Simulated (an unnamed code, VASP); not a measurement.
# In5Cl9 (R-3c): VASP beside the unnamed code, part 3 of 3

One calculation is typed for both programs; each brings its own data sets. How far apart do they land? Of the first pair: The structure shown is the start of the unnamed-code relaxation below; VASP solves that cell, so the two are compared at the walk's first step.

VASP 6.6.1 and the unnamed code.

So far. Step 3 (VASP: single point, PBE, start cell, pair 1): The run ends at a pressure of 1.23 GPa, with forces up to 0.15 eV/Å.

## 6. VASP: single point, PBE, relaxed cell, pair 2

Level of this step: PBE; plane waves and PAW (In_d, Cl) (VASP).

The same cell, functional, mesh and smearing now go to VASP, with its own data sets.

INCAR reads:

```
SYSTEM = In5Cl9
PREC = Accurate
ENCUT = 500
EDIFF = 1E-06
NELM = 120
ISMEAR = -1
SIGMA = 0.01
LREAL = .FALSE.
ALGO = Normal
GGA = PE
NBANDS = 148
LORBIT = 11
LWAVE = .FALSE.
LCHARG = .FALSE.
ISIF = 2
LASPH = .TRUE.
GGA_COMPAT = .FALSE.
EFERMI = MIDGAP
KPAR = 4
```

POSCAR reads:

```
In5Cl9
1.0
    6.3763321574      3.6813771053      6.3410450269
   -6.3763321574      3.6813771053      6.3410450269
    0.0000000000     -7.3627541572      6.3410450578
In Cl
10 18
Direct
    0.1515625490      0.1515625490      0.1515625490
    0.3484374510      0.3484374510      0.3484374510
    0.8484374510      0.8484374510      0.8484374510
    0.6515625490      0.6515625490      0.6515625490
    0.5440101557      0.2500000000      0.9559898443
    0.2500000000      0.9559898443      0.5440101557
    0.9559898443      0.5440101557      0.2500000000
    0.4559898443      0.7500000000      0.0440101557
    0.7500000000      0.0440101557      0.4559898443
    0.0440101557      0.4559898443      0.7500000000
    0.4301529000      0.5837531607      0.7775143145
    0.5837531607      0.7775143145      0.4301529000
    0.7775143145      0.4301529000      0.5837531607
    0.7224856855      0.9162468393      0.0698471000
    0.9162468393      0.0698471000      0.7224856855
    0.0698471000      0.7224856855      0.9162468393
    0.5698471000      0.4162468393      0.2224856855
    0.4162468393      0.2224856855      0.5698471000
    0.2224856855      0.5698471000      0.4162468393
    0.2775143145      0.0837531607      0.9301529000
    0.2500000000      0.4033329919      0.0966670081
    0.0966670081      0.2500000000      0.4033329919
    0.4033329919      0.0966670081      0.2500000000
    0.7500000000      0.5966670081      0.9033329919
    0.9033329919      0.7500000000      0.5966670081
    0.5966670081      0.9033329919      0.7500000000
    0.9301529000      0.2775143145      0.0837531607
    0.0837531607      0.9301529000      0.2775143145
```

KPOINTS reads:

```
Automatic mesh
0
Gamma
3 3 3
0 0 0
```

The projector-augmented-wave data sets are In_d and Cl (PBE family, release 64).

On the command line:

```bash
mpirun -np 4 vasp_std
```

The log of the run:

```text
[banner, memory and clock lines left out]
running    4 mpi-ranks, on    1 nodes
[...]
[... a notice as in an earlier step ...]

 LDA part: xc-table for (Slater+PW92), standard interpolation
 POSCAR, INCAR and KPOINTS ok, starting setup
[...]
entering main loop
       N       E                     dE             d eps       ncg     rms          rms(c)
DAV:   1     0.303990415861E+04    0.30399E+04   -0.10567E+05  1800   0.174E+03
DAV:   2     0.568059234704E+03   -0.24718E+04   -0.24114E+04  1896   0.457E+02
DAV:   3    -0.282475921756E+02   -0.59631E+03   -0.56785E+03  2192   0.231E+02
DAV:   4    -0.894460617640E+02   -0.61198E+02   -0.60577E+02  2288   0.722E+01
[...]
DAV:  15    -0.861822668105E+02   -0.33406E-05   -0.57818E-06  1752   0.142E-02    0.107E-02
DAV:  16    -0.861822693956E+02   -0.25851E-05   -0.13923E-05  2424   0.127E-02    0.820E-03
DAV:  17    -0.861822684765E+02    0.91907E-06   -0.18008E-06  1160   0.844E-03
   1 F= -.86182268E+02 E0= -.86182268E+02  d E =0.000000E+00
```

OUTCAR, selected parts (step 6):

```text
  Total       -0.3447660     -0.3447660     -0.3770905      0.0000000     -0.0000000      0.0000000
  in kB       -0.6185028     -0.6185028     -0.6764923      0.0000000     -0.0000000      0.0000000
  external PRESSURE =      -0.6378327 kB  Pullay stress =       0.0000000 kB

 POSITION                                       TOTAL-FORCE (eV/Angst)
 -----------------------------------------------------------------------------------
      0.00000      0.00000      2.88319         0.000000     -0.000000     -0.002860
      0.00000      0.00000      6.62837         0.000000      0.000000      0.002860
      0.00000      0.00000     16.13994         0.000000      0.000000      0.002860
      0.00000      0.00000     12.39476         0.000000     -0.000000     -0.002860
      1.87471     -4.11567     11.09683         0.000580      0.001004     -0.000000
     -4.50163      0.43429     11.09683         0.000580     -0.001004      0.000000
      2.62692      3.68138     11.09683        -0.001159      0.000000      0.000000
     -1.87471      4.11567      7.92631        -0.000580     -0.001004      0.000000
      4.50163     -0.43429      7.92631        -0.000580      0.001004     -0.000000
     -2.62692     -3.68138      7.92631         0.001159      0.000000      0.000000
     -0.97941     -1.99208     11.35948        -0.001392     -0.002202      0.000697
     -1.23549      1.84423     11.35948        -0.001211      0.002307      0.000697
      2.21489      0.14785     11.35948         0.002603     -0.000104      0.000697
     -1.23549      5.51853     10.83418        -0.001211     -0.002307     -0.000697
[...]
-----------------------------------------------------------------------------------
    total drift:                               -0.000000      0.000000      0.000000

  FREE ENERGIE OF THE ION-ELECTRON SYSTEM (eV)
  ---------------------------------------------------
  free  energy   TOTEN  =       -86.1822684765 eV

  energy  without entropy=      -86.1822684765  energy(sigma->0) =      -86.18226848

[... 1 part as in an earlier step ...]

[... 2 further parts left out ...]
[key lines of the parts left out:]
E-fermi :   1.9747
```

The run ends at a pressure of -0.06 GPa, with forces up to 0.0029 eV/Å.

## 7. Side by side

What differs besides the data sets and the points named for the pairs above, as far as they apply: the cutoff is 420 eV in the unnamed code and 500 eV in VASP; the unnamed code's pressure holds a Pulay correction, VASP's none. Total energies have different zeros and are not compared.

Both answers:

```csv
quantity,unnamed code,VASP,difference
pressure (GPa),0.01,-0.06,+0.07
gap on the k mesh (eV),2.950,2.959,-0.009
```

The largest component of a force difference here is 5 meV/Å. A gap on the mesh is an upper bound, since the band edges may lie between its points.

## 8. Outcome

| Item | Value |
| --- | --- |
| r.m.s. force difference (single point, PBE, start cell, pair 1) | 1.2 meV/Å |
| difference in gap on the k mesh (single point, PBE, relaxed cell, pair 2) | -0.0089 eV |

**Reading.** The difference in gap on the k mesh is -0.0089 eV (single point, PBE, relaxed cell, pair 2), within the 0.08 eV picked in this series as the mark of a large difference. Such differences can come from data sets, numerical settings and the points named under the comparisons, not from the functional's error against experiment.

[Lines on the potential files, build, host, timing and source positions are cut from VASP's logs without a mark.]

[Logs are printed without paths, hosts, clocks, repeated set-up lines and the standing remarks that a program may print on its own settings, such as how far it seeks lower states.]

[Hosts, paths, dates, database ids (printed as entryN), source tags and the programs' standing remarks are cut or masked in the printed files.]

[VASP runs that did not converge can be left out without a line of their own.]
